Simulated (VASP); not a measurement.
# BiPd: convergence, self-consistent run

BiPd, P1 (no. 1), 32 atoms in the cell. PBEsol; PAW potentials Bi_d, Pd (PBE set). VASP 6.6.1.

Wanted: energy within 2 meV/atom; forces within 0.01 eV/Å.

What the run is for: forces in a large cell; Accuracy asked: standard; Cell repeated: 2 × 2 × 2.

POSCAR:
```
BiPd
1.0
    8.4600000000      0.0000000000      0.0000000000
   -4.2300000000      7.3265749160      0.0000000000
    0.0000000000      0.0000000000     11.3800000000
Bi Pd
16 16
Direct
    0.3284300000      0.1641820000      0.3748460000
    0.3328780000      0.1663980000      0.8787170000
    0.3337000000      0.6657860000      0.3743810000
    0.3311630000      0.6663780000      0.8744430000
    0.8371000000      0.1664270000      0.3768560000
    0.8340210000      0.1611740000      0.8736680000
    0.8371230000      0.6713590000      0.3731190000
    0.8327270000      0.6682330000      0.8728280000
    0.1629280000      0.3353230000      0.1280520000
    0.1751600000      0.3396420000      0.6213540000
    0.1639690000      0.8362680000      0.1278200000
    0.1693000000      0.8337210000      0.6238070000
    0.6652000000      0.3334800000      0.1255250000
    0.6585670000      0.3223910000      0.6224460000
    0.6762410000      0.8382960000      0.1218900000
[... 4 lines left out ...]
   -0.0020630000      0.5006550000      0.7500950000
    0.5017550000      0.0023070000      0.2460120000
    0.4901250000     -0.0027140000      0.7483490000
    0.4963200000      0.5009370000      0.2517440000
    0.4951240000      0.4980810000      0.7508750000
    0.0035760000      0.0055690000     -0.0010680000
    0.0016030000      0.0022290000      0.4998240000
   -0.0044380000      0.4974070000      0.0002780000
    0.0010470000      0.5066770000      0.4970860000
    0.4991090000      0.0089510000     -0.0010320000
    0.5013380000      0.0033610000      0.4978550000
    0.4991180000      0.4982710000      0.0013340000
    0.5082550000      0.5014420000      0.5021370000
```

The series start from Plane-wave cutoff (eV): 290; Projection operators (LREAL): False; Parallel layout: defaults; Program: vasp_std; Electronic algorithm: ALGO=Normal; Data layout and linear algebra: defaults; Electronic threshold (eV): 1e-5. Each series keeps the choices made before it, and each single choice may use up half of a tolerance.

## Plane-wave cutoff (eV)

| Plane-wave cutoff (eV) | Energy less reference (meV/atom) | Forces, largest deviation (eV/Å) | SCF iterations |
|---|---|---|---|
| 220 | 35.2 | 0.018 | 15 |
| 250 | -0.5 | 0.003 | 15 |
| 290 | -3.5 | 0.002 | 15 |
| 320 | -2.7 | 0.002 | 15 |
| 400 | 0.0 | 0.001 | 15 |
| 500 (reference) | 0.0 | 0.000 | 15 |

Chosen: 400, the loosest value from which every tighter one stays within half of the tolerance.

## Projection operators (LREAL)

| Projection operators (LREAL) | Energy less reference (meV/atom) | Forces, largest deviation (eV/Å) | SCF iterations | Time (s) |
|---|---|---|---|---|
| False | 0.0 | 0.000 | 15 | 83 |
| Auto, ROPT -0.0001 | -0.5 | 0.001 | 15 | 65 |
| Auto, ROPT -0.00025 | 0.1 | 0.001 | 15 | 55 |
| Auto, ROPT -0.0005 | -0.1 | 0.015 | 15 | 48 |
| Auto, ROPT -0.001 | -0.6 | 0.018 | 15 | 60 |
| Auto, ROPT -0.002 | -5.4 | 0.057 | 15 | 46 |

Chosen: Auto, ROPT -0.00025, the fastest of those that stay within half of the tolerance.

## Parallel layout

| Parallel layout | Energy less reference (meV/atom) | Forces, largest deviation (eV/Å) | SCF iterations |
|---|---|---|---|
| defaults | 0.0 | 0.000 | 15 |
| NCORE=2 | 0.0 | 0.000 | 15 |
| NCORE=4 | 0.0 | 0.000 | 15 |
| NCORE=8 | 0.0 | 0.000 | 15 |
| NPAR=2 | 0.0 | 0.000 | 15 |

Chosen: NCORE=4; it ran faster than the first row here, though the host's load varied.

## Program

| Program | Energy less reference (meV/atom) | Forces, largest deviation (eV/Å) | SCF iterations |
|---|---|---|---|
| vasp_std | 0.0 | 0.000 | 15 |
| vasp_gam | 0.0 | 0.001 | 15 |

Chosen: vasp_std.

## Electronic algorithm

| Electronic algorithm | Energy less reference (meV/atom) | Forces, largest deviation (eV/Å) | SCF iterations |
|---|---|---|---|
| ALGO=Normal | 0.0 | 0.000 | 15 |
| ALGO=Fast | 0.0 | 0.002 | 16 |
| ALGO=VeryFast | 0.0 | 0.002 | 23 |
| ALGO=All ISEARCH=1 | 0.0 | 0.003 | 20 |

Chosen: ALGO=Normal.

## Data layout and linear algebra

| Data layout and linear algebra | Energy less reference (meV/atom) | Forces, largest deviation (eV/Å) | SCF iterations |
|---|---|---|---|
| defaults | 0.0 | 0.000 | 15 |
| LPLANE=False | 0.0 | 0.000 | 15 |
| LSCALAPACK=False | 0.0 | 0.000 | 15 |
| LSCALU=True | 0.0 | 0.000 | 15 |

Chosen: defaults.

## Electronic threshold (eV)

| Electronic threshold (eV) | Energy less reference (meV/atom) | Forces, largest deviation (eV/Å) | SCF iterations |
|---|---|---|---|
| 0.001 | 0.0 | 0.008 | 12 |
| 0.0001 | 0.0 | 0.002 | 13 |
| 1e-5 | 0.0 | 0.001 | 15 |
| 1e-6 | 0.0 | 0.000 | 16 |
| 1e-7 (reference) | 0.0 | 0.000 | 21 |

Chosen: 0.0001.

## All choices together

| Input | Energy less reference (meV/atom) | Forces, largest deviation (eV/Å) | Time (s) |
|---|---|---|---|
| the program's defaults (naive) | -4.5 | 0.085 | 24 |
| chosen settings | 0.2 | 0.002 | 51 |
| reference settings throughout | 0.0 | 0.000 | 117 |

The tolerance is met.

## The input

INCAR:
```
SYSTEM = BiPd
ALGO = Normal
EDIFF = 1E-4
ENCUT = 400
GGA = PS
GGA_COMPAT = .False.
ISIF = 2
ISMEAR = 1
ISYM = 0
LASPH = .True.
LCHARG = .False.
LREAL = Auto
LWAVE = .False.
NCORE = 4
NELM = 120
PREC = Accurate
ROPT = -0.00025 -0.00025
SIGMA = 0.1
```

KPOINTS:
```
k-points
0
Gamma
  1 1 1
```

Commands:
```
cat potpaw_PBE.64/Bi_d/POTCAR potpaw_PBE.64/Pd/POTCAR > POTCAR
mpirun -np 8 vasp_std > vasp.out
```

Limits: Only the k mesh 1 × 1 × 1 was run, so its error is untested.

The chosen input took VASP 6.6.1 51 s on 8 cores (Intel Xeon Platinum 8259CL @ 2.50GHz (Skylake/Cascade Lake)), a shared host.

## An input that fails: Gamma-only program on a mesh of k points

VASP's message: You are using the Gamma-point-only version with more than one k-point or some other non-Gamma k-point.

k mesh: 1 × 1 × 1 becomes 2 × 2 × 2.

Changes against the starting input:
```
- NELM = 120
+ NELM = 80
- vasp_std
+ vasp_gam
(KPOINTS)
-k-points
+Automatic mesh
-  1 1 1
+  2 2 2
+  0 0 0
```
